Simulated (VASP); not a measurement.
# La8In8O25 (a cell with a defect) in VASP: single point with HSE06

Aim: the single point of La8In8O25 (a cell with a defect) with HSE06.

Program: VASP 6.6.1. These are calculated values, not measurements. Logs are shortened: lines on timing, memory, paths and dates and some standing lists are left out, and cuts for length are marked.

## Step 1: The cell of the first run

The cell holds a defect, 41 atoms: a = 10.000 Å, b = 8.235 Å, c = 10.140 Å, α = 64.98°, β = 48.26°, γ = 66.76°.

## Step 2: Single point, HSE06

The input, POSCAR:

```
La8In8O25
1.0
    0.0000000000      8.2161320400      5.7005054800
    5.9429383300      0.0000000000      5.7005054800
    5.9429383300      8.2161320400      0.0000000000
La In O
8 8 25
Direct
    0.1659926600      0.8573850400      0.0871839900
    0.6634968800      0.3593381700      0.5790259300
    0.3803408100      0.1536765100      0.3783932300
    0.8770585100      0.6460986700      0.8748862800
    0.1513725400      0.3485918500      0.0864388100
    0.6676906200      0.8367218600      0.5930543400
    0.3440225500      0.6395977400      0.3973535100
    0.8537075400      0.1567914500      0.8930250400
    0.2540066200      0.2564542900      0.7446467500
    0.7633966900      0.7497997200      0.2354129600
    0.2646014000      0.7615920800      0.7357353500
    0.7573825400      0.2490953600      0.2440102500
    0.0160150800      0.0206885200      0.4984894900
    0.5025937900      0.4987573400     -0.0049023900
    0.0065642600      0.4794773600      0.5039919000
    0.5083933000     -0.0033828700     -0.0047609800
    0.4181366200      0.2056587000      0.8345345400
    0.9220175500      0.7073530800      0.3321576000
    0.0787050600      1.1757354900      0.5959280700
    0.6928974900      0.4099343800      0.0552829700
    0.2968933900      0.5984386800      0.9545516100
    0.7890556500      0.0968070500      0.4551008700
    0.0442244000      0.4072530200      0.7144172100
    0.6001364300      0.7850621900      0.1502281200
    0.0368930200      0.1641502800      0.0283335400
    0.5507024300      0.6713406400      0.5245651900
    0.1873027600      0.5288589400      0.7833485400
    0.6841616000      0.0217670900      0.2662169400
   -0.0126456200      0.3148461300      0.3906033000
    0.5181843600      0.7810781600      0.9168602300
    0.2821503900      0.5076192700      0.2795047300
    0.7838680700      0.0190097500      0.7767783700
    0.4727560800      0.3336053700      0.4627535300
    0.9840617100      0.8428150800      0.9554799300
    0.3457333300      0.9811695200      0.7140096000
    0.8407509800      0.4807755000      0.1986795100
    0.4879973100      0.2149707500      0.0759727900
    0.9742957400      0.7471592200      0.5643228900
    0.2222048100      0.9871699300      0.2146872600
    0.7210932500      0.4748804900      0.7184126700
    0.2539683600      0.8795034900      0.5076549400
```

The input, INCAR.step1:

```
PREC     = Accurate       # precision mode
ENCUT    = 520            # plane-wave cutoff, eV
EDIFF    = 1E-5           # SCF threshold, eV
ISMEAR   = -1             # smearing method
SIGMA    = 0.01           # smearing width, eV
LREAL    = Auto         
LASPH    = T              # aspherical terms in the spheres
NELM     = 100            # most SCF steps
ALGO     = Normal         # electronic algorithm
ISIF     = 2              # what is computed and relaxed
LWAVE    = T              # write WAVECAR
LCHARG   = F              # write CHGCAR
GGA      = PE             # functional
NELECT   = 344.0        
NBANDS   = 197            # bands
LUSENCCL = F
```

The input, INCAR.step2:

```
PREC     = Accurate       # precision mode
ENCUT    = 520            # plane-wave cutoff, eV
EDIFF    = 1E-6           # SCF threshold, eV
ISMEAR   = -1             # smearing method
SIGMA    = 0.01           # smearing width, eV
LREAL    = Auto         
LASPH    = T              # aspherical terms in the spheres
NELM     = 100            # most SCF steps
ALGO     = Normal         # electronic algorithm
ISIF     = 2              # what is computed and relaxed
LWAVE    = F              # write WAVECAR
LCHARG   = F              # write CHGCAR
GGA      = PE             # functional
LHFCALC  = T              # exact exchange
HFSCREEN = 0.2079         # screening, 1/A
PRECFOCK = Fast         
ISTART   = 1            
NELECT   = 344.0        
NBANDS   = 197            # bands
LUSENCCL = F
```

The input, KPOINTS:

```
regular mesh
0
Gamma
  1 1 1
```

Potentials or basis: VASP PAW PBE potentials, release 64 (La, In_d, O).

Started as:

```
cat potpaw_PBE.64/La/POTCAR potpaw_PBE.64/In_d/POTCAR potpaw_PBE.64/O/POTCAR > POTCAR
cp INCAR.step1 INCAR
mpirun -np 1 vasp_gam > vasp.out
cp INCAR.step2 INCAR
mpirun -np 1 vasp_gam > vasp.out
```

OUTCAR:

```text
PREC = Accurate
   ENCUT = 520
   EDIFF = 1E-6
   ISMEAR = -1
   LREAL = Auto
   LASPH = T
   NELM = 100
   ISIF = 2
   GGA = PE
   LHFCALC = T
   HFSCREEN = 0.2079
   PRECFOCK = Fast
   ISTART = 1
   NELECT = 344.0

 ion  position               nearest neighbor table
   1  0.166  0.857  0.087-  18 2.32  25 2.36  39 2.40  21 2.44  30 2.62  35 2.78  14 3.35  11 3.37
                            16 3.44   9 3.49  10 3.59  15 3.73
   2  0.663  0.359  0.579-  26 2.35  17 2.36  29 2.39  22 2.43  40 2.43  12 3.31  13 3.35  15 3.45
                            10 3.45   9 3.56  16 3.66
   3  0.380  0.154  0.378-  19 2.25  37 2.35  28 2.35  41 2.44  33 2.64  31 2.65  12 3.36  15 3.38
                             9 3.42  14 3.43  13 3.47  11 3.52  10 3.80  16 3.84
   4  0.877  0.646  0.875-  23 2.41  20 2.42  38 2.43  27 2.45  24 2.58  32 2.77  36 2.79  10 3.42
                            16 3.46  13 3.52  11 3.52  12 3.59  14 3.64   9 3.70  15 3.77
   5  0.151  0.349  0.086-  29 2.28  21 2.36  36 2.41  17 2.45  27 2.62  25 2.64  39 2.71   9 3.24
                            16 3.42  12 3.44  13 3.52  14 3.58  11 3.60  10 3.81
   6  0.668  0.837  0.593-  22 2.30  18 2.43  30 2.44  35 2.50  26 2.62  40 2.69  38 2.69  15 3.36
                            10 3.41  14 3.49  11 3.49  12 3.59  13 3.72
   7  0.344  0.640  0.397-  41 2.26  31 2.37  33 2.37  24 2.37  38 2.77  15 3.43  13 3.43   9 3.43
                            11 3.47  16 3.57  10 3.70  14 3.80
   8  0.854  0.157  0.893-  19 2.24  34 2.42  32 2.45  20 2.52  23 2.55  37 2.72  28 2.80  14 3.34
                            15 3.36  12 3.36  16 3.52  10 3.53   9 3.53  13 3.69
   9  0.254  0.256  0.745-  23 2.12  33 2.14  35 2.16  25 2.17  17 2.20  27 2.20   5 3.24   3 3.42
                             7 3.43   1 3.49   8 3.53   2 3.56   4 3.70  15 4.01
  10  0.763  0.750  0.235-  28 2.15  36 2.15  34 2.16  26 2.17  24 2.19  18 2.22   6 3.41   4 3.42
                             2 3.45   8 3.53   1 3.59   7 3.70   3 3.80   5 3.81
  11  0.265  0.762  0.736-  27 2.10  35 2.14  41 2.16  34 2.18  26 2.20  21 2.22   1 3.37   7 3.47
                             6 3.49   3 3.52   4 3.52   5 3.60  13 3.99
  12  0.757  0.249  0.244-  36 2.13  22 2.14  28 2.14  20 2.16  25 2.17  33 2.20   2 3.31   3 3.36
                             8 3.36   5 3.44   6 3.59   4 3.59
  13  0.016  0.021  0.498-  32 2.15  29 2.19  38 2.19  39 2.22  41 2.25  19 2.35  22 2.39   2 3.35
                             7 3.43   3 3.47   4 3.52   5 3.52   8 3.69   6 3.72  15 3.77  11 3.99
  14  0.503  0.499  0.995-  21 2.14  20 2.14  30 2.15  37 2.15  40 2.16  31 2.18   8 3.34   1 3.35
                             3 3.43   6 3.49   5 3.58   4 3.64   7 3.80
  15  0.007  0.479  0.504-  31 2.13  40 2.15  23 2.21  29 2.24  19 2.27  18 2.28  38 2.38   6 3.36
                             8 3.36   3 3.38   7 3.43   2 3.45   1 3.73  13 3.77   4 3.77   9 4.01
  16  0.508  0.997  0.995-  32 2.11  37 2.16  24 2.17  39 2.17  30 2.18  17 2.19   5 3.42   1 3.44
                             4 3.46   8 3.52   7 3.57   2 3.66   3 3.84
  17  0.418  0.206  0.835-  16 2.19   9 2.20   2 2.36   5 2.45
  18  0.922  0.707  0.332-  10 2.22  15 2.28   1 2.32   6 2.43
  19  0.079  0.176  0.596-   8 2.24   3 2.25  15 2.27  13 2.35
  20  0.693  0.410  0.055-  14 2.14  12 2.16   4 2.42   8 2.52
  21  0.297  0.598  0.955-  14 2.14  11 2.22   5 2.36   1 2.44
  22  0.789  0.097  0.455-  12 2.14   6 2.30  13 2.39   2 2.43
[... 9 lines left out ...]
  32  0.784  0.019  0.777-  16 2.11  13 2.15   8 2.45   4 2.77
  33  0.473  0.334  0.463-   9 2.14  12 2.20   7 2.37   3 2.64
  34  0.984  0.843  0.955-  10 2.16  11 2.18   8 2.42
  35  0.346  0.981  0.714-  11 2.14   9 2.16   6 2.50   1 2.78
  36  0.841  0.481  0.199-  12 2.13  10 2.15   5 2.41   4 2.79
  37  0.488  0.215  0.076-  14 2.15  16 2.16   3 2.35   8 2.72
  38  0.974  0.747  0.564-  13 2.19  15 2.38   4 2.43   6 2.69   7 2.77
  39  0.222  0.987  0.215-  16 2.17  13 2.22   1 2.40   5 2.71
  40  0.721  0.475  0.718-  15 2.15  14 2.16   2 2.43   6 2.69
  41  0.254  0.880  0.508-  11 2.16  13 2.25   7 2.26   3 2.44

  LATTYP: Found a face centered orthorhombic cell.
 ALAT       =    11.4010109600
 B/A-ratio  =     1.0425283075
 C/A-ratio  =     1.4412988583

  Lattice vectors:

 A1 = (   5.9429383300,   8.2161320400,   0.0000000000)
 A2 = (   0.0000000000,   8.2161320400,   5.7005054800)
 A3 = (   5.9429383300,   0.0000000000,   5.7005054800)

Analysis of symmetry for initial positions (statically):
=====================================================================
 Subroutine PRICEL returns:
[... 158 lines left out ...]
  0.000000  0.000000  0.000000      1.000000
   k-points           NKPTS =      1   k-points in BZ     NKDIM =      1   number of bands    NBANDS=    197
   number of dos      NEDOS =    301   number of ions     NIONS =     41
   total plane-waves  NPLWV = 409600
   dimension x,y,z NGX =    80 NGY =   64 NGZ =   80
   dimension x,y,z NGXF=   160 NGYF=  128 NGZF=  160
   ions per type =               8   8  25
   NGX,Y,Z   is equivalent  to a cutoff of  13.30, 12.92, 13.12 a.u.
   NGXF,Y,Z  is equivalent  to a cutoff of  26.60, 25.84, 26.23 a.u.
 SYSTEM =  unknown system
   PREC   = accura    normal or accurate (medium, high low for compatibility)
   ISTART =      1    job   : 0-new  1-cont  2-samecut
   ICHARG =      0    charge: 1-file 2-atom 10-const
   ISPIN  =      1    spin polarized calculation?
   LNONCOLLINEAR =      F non collinear calculations
   LSORBIT =      F    spin-orbit coupling
   LASPH  =      T    aspherical Exc in radial PAW
   ENCUT  =  520.0 eV  38.22 Ry    6.18 a.u.  18.59 15.31 18.85*2*pi/ulx,y,z
   NELM   =    100;   NELMIN=  2; NELMDL=  0     # of ELM steps
   EDIFF  = 0.1E-05   stopping-criterion for ELM
   LREAL  =      T    real-space projection
   EDIFFG = 0.1E-04   stopping-criterion for IOM
   NSW    =      0    number of steps for IOM
   IBRION =     -1    ionic relax: 0-MD 1-quasi-New 2-CG
   NFREE  =      0    steps in history (QN), initial steepest desc. (CG)
   ISIF   =      2    stress and relaxation
   ISYM   =      3    0-nonsym 1-usesym 2-fastsym
   POTIM  = 0.5000    time-step for ionic-motion
   TEBEG  =    0.0;   TEEND  =   0.0 temperature during run
   PSTRESS=    0.0 pullay stress
   NELECT =     344.0000    total number of electrons
   NUPDOWN=      -1.0000    fix difference up-down
   EMIN   =  10.00;   EMAX   =-10.00  energy-range for DOS
   EFERMI =   0.00;   METHOD = LEGACY
   ISMEAR =    -1;   SIGMA  =   0.01  broadening in eV -4-tet -1-fermi 0-gaus
   EFERMI_NEDOS =   21; number of points for ismear=-14 and -15
   IALGO  =     38    algorithm
   IMIX   =      1    mixing-type and parameters
     AMIX     =   0.40;   BMIX     =  1.00
     AMIX_MAG =   1.60;   BMIX_MAG =  1.00
  volume/ion in A,a.u.               =      13.58        91.63
  Fermi-wavevector in a.u.,A,eV,Ry     =   1.394409  2.635052 26.454864  1.944378
  Thomas-Fermi vector in A             =   2.517961
   LORBIT       =      0    0 simple, 1 ext, 2 COOP (PROOUT), +10 PAW based schemes
   GGA     = PE    functional components
   LHFCALC =     T    Hartree Fock is set to
   PRECFOCK=fast      Normal, Fast or Accurate (Low or Medium for compatibility)
   ENCUT4O =  -1.0   cutoff for four orbital integrals eV
   NKREDX  =     1    reduce k-point grid by
   NKREDY  =     1    reduce k-point grid by
   NKREDZ  =     1    reduce k-point grid by
   AEXX    =    0.2500 exact exchange contribution
   HFSCREEN=    0.2079 screening length (either q_TF or 0.3 A-1)
   HFSCREENC=   0.2079 screening length for correlation (either q_TF or 0.3 A-1)
   ENCUTFOCK=  -1.0 apply spherical cutoff to Coloumb kernel
   IVDW    =     0    specifies the selected vdW correction
   LEPSILON=     F    determine dielectric tensor
   LRPA    =     F    only Hartree local field effects (RPA)
 non-spin polarized calculation
  energy-cutoff  :      520.00
  volume of cell :      556.69
 maximum number of plane-waves:      7505
 NGX is ok and might be reduce to    80
  NGX = 40; NGY = 32; NGZ = 40

 number of electron     344.0000010 magnetization

 Free energy of the ion-electron system (eV)
  ---------------------------------------------------
  ext. energy  EPLUGINS =         0.00000000
  ---------------------------------------------------
  free energy    TOTEN  =      -327.16281350 eV

  energy without entropy =     -327.16281350  energy(sigma->0) =     -327.16281350

 E-fermi :   6.6038     XC(G=0):  -9.2027

 val. band max:        6.2344481859   @ k =   0.0000   0.0000   0.0000
 cond. band min:       9.9018876869   @ k =   0.0000   0.0000   0.0000
 fundamental gap:      3.6674395010
 Fermi energy:         6.6037784121

 k-point     1 :       0.0000    0.0000    0.0000
  band No.  band energies     occupation
      1     -26.3260      2.00000
      2     -26.2332      2.00000
      3     -26.1975      2.00000
      4     -26.1504      2.00000
      5     -26.1474      2.00000
      6     -26.1273      2.00000
[... 176 lines left out ...]
    183      12.8566      0.00000
    184      12.8835      0.00000
 [bands above 184 left out]

------------------------ aborting loop because EDIFF is reached ----------------------------------------

  FORCE on cell =-STRESS in cart. coord.  units (eV):
  Direction    XX          YY          ZZ          XY          YZ          ZX
  --------------------------------------------------------------------------------------
  -------------------------------------------------------------------------------------
  Total       32.9851516     36.2984729     31.1296504      0.5372150      1.6922933      1.2440276
  in kB       94.9329705    104.4688802     89.5927421      1.5461326      4.8705076      3.5803757
  external PRESSURE =      96.3315309 kB  Pullay stress =       0.0000000 kB

 VOLUME and BASIS-vectors are now :
 -----------------------------------------------------------------------------
  energy-cutoff  :      520.00
  volume of cell :      556.69
      direct lattice vectors                 reciprocal lattice vectors
     0.000000000  8.216132040  5.700505480    -0.084133466  0.060855887  0.087711520
     5.942938330  0.000000000  5.700505480     0.084133466 -0.060855887  0.087711520
     5.942938330  8.216132040  0.000000000     0.084133466  0.060855887 -0.087711520

 POSITION                                       TOTAL-FORCE (eV/Angst)
 -----------------------------------------------------------------------------------
      5.61352      2.08013      5.83377         0.038672     -0.010168     -0.042013
      5.57664     10.20873      5.83068         0.023219      0.022243     -0.007745
      3.16206      6.23386      3.04417         0.005553     -0.026123     -0.057740
      9.03912     14.39421      8.68277        -0.048426      0.003615      0.013715
      2.58536      1.95389      2.85005         0.037575     -0.002517      0.020453
      8.49707     10.35845      8.57591         0.005897      0.002844      0.046863
[... 33 lines left out ...]
      7.09167     11.82717      6.81765         0.031700      0.055984      0.030542
      8.24380      6.25760      6.46136         0.036509      0.004916     -0.080486
 -----------------------------------------------------------------------------------
    total drift:                                0.005210      0.002075     -0.045253

  FREE ENERGIE OF THE ION-ELECTRON SYSTEM (eV)
  ---------------------------------------------------
  free  energy   TOTEN  =      -327.1628135011 eV

  energy  without entropy=     -327.1628135011  energy(sigma->0) =     -327.16281350
```

It took 9.9 min on 1 × NVIDIA H100 80GB with 1 thread of Intel Xeon Platinum 8481C at 2.70GHz (Sapphire Rapids), shared host; peak memory 1.6 GiB.

What came out:

```
Free energy   : -327.1628 eV
Largest force : 0.125 eV/Å
```

Forces in eV/Å, atoms in the order of the input:
```
La   0.039 -0.010 -0.042
La   0.023  0.022 -0.008
La   0.006 -0.026 -0.058
La  -0.048  0.004  0.014
La   0.038 -0.003  0.020
La   0.006  0.003  0.047
La   0.021  0.024  0.043
La  -0.050 -0.020  0.072
In   0.071 -0.014 -0.006
In   0.002  0.008  0.004
In  -0.025  0.000 -0.032
In  -0.018  0.022  0.014
In   0.028 -0.002 -0.023
In  -0.005 -0.017  0.005
In  -0.005  0.019 -0.042
In  -0.012  0.005  0.024
O   -0.052 -0.005 -0.081
O   -0.054 -0.027 -0.055
O   -0.020 -0.041  0.060
O    0.026 -0.008 -0.079
O   -0.046  0.035  0.075
O   -0.023 -0.068  0.073
O   -0.116  0.048 -0.005
O    0.061 -0.015  0.056
O    0.012 -0.037  0.031
O   -0.019 -0.059  0.026
O    0.010  0.042  0.070
O   -0.015  0.040  0.025
O   -0.031  0.073 -0.036
O    0.025  0.063 -0.027
O    0.007 -0.051 -0.052
O   -0.009 -0.046 -0.052
O    0.016  0.052 -0.032
O   -0.017  0.049 -0.028
O    0.036 -0.093 -0.047
O    0.045 -0.020 -0.036
O    0.005 -0.056  0.008
O    0.020 -0.017  0.057
O    0.001  0.068  0.067
O    0.032  0.056  0.031
O    0.037  0.005 -0.080
```

Levels at points of the mesh, in eV from the Fermi level:
| k point | band 169 | band 170 | band 171 | band 172 | band 173 | band 174 | band 175 | band 176 |
| --- | --- | --- | --- | --- | --- | --- | --- | --- |
| (0.00, 0.00, 0.00) | -1.11 | -0.99 | -0.77 | -0.37 | 3.30 | 5.43 | 5.62 | 5.76 |

Caveat: the k points lie up to 0.85 Å⁻¹ apart, far too coarse for converged energies, pressures or gaps; the cell carries a net charge on a neutralising background, which shifts energy and pressure; the cell is charged against a uniform background, so pressure and absolute levels hang on convention; the PAW data sets were made with another functional, which shifts forces and pressure a little; spin-orbit coupling is left out, which moves the levels of the heavy elements.
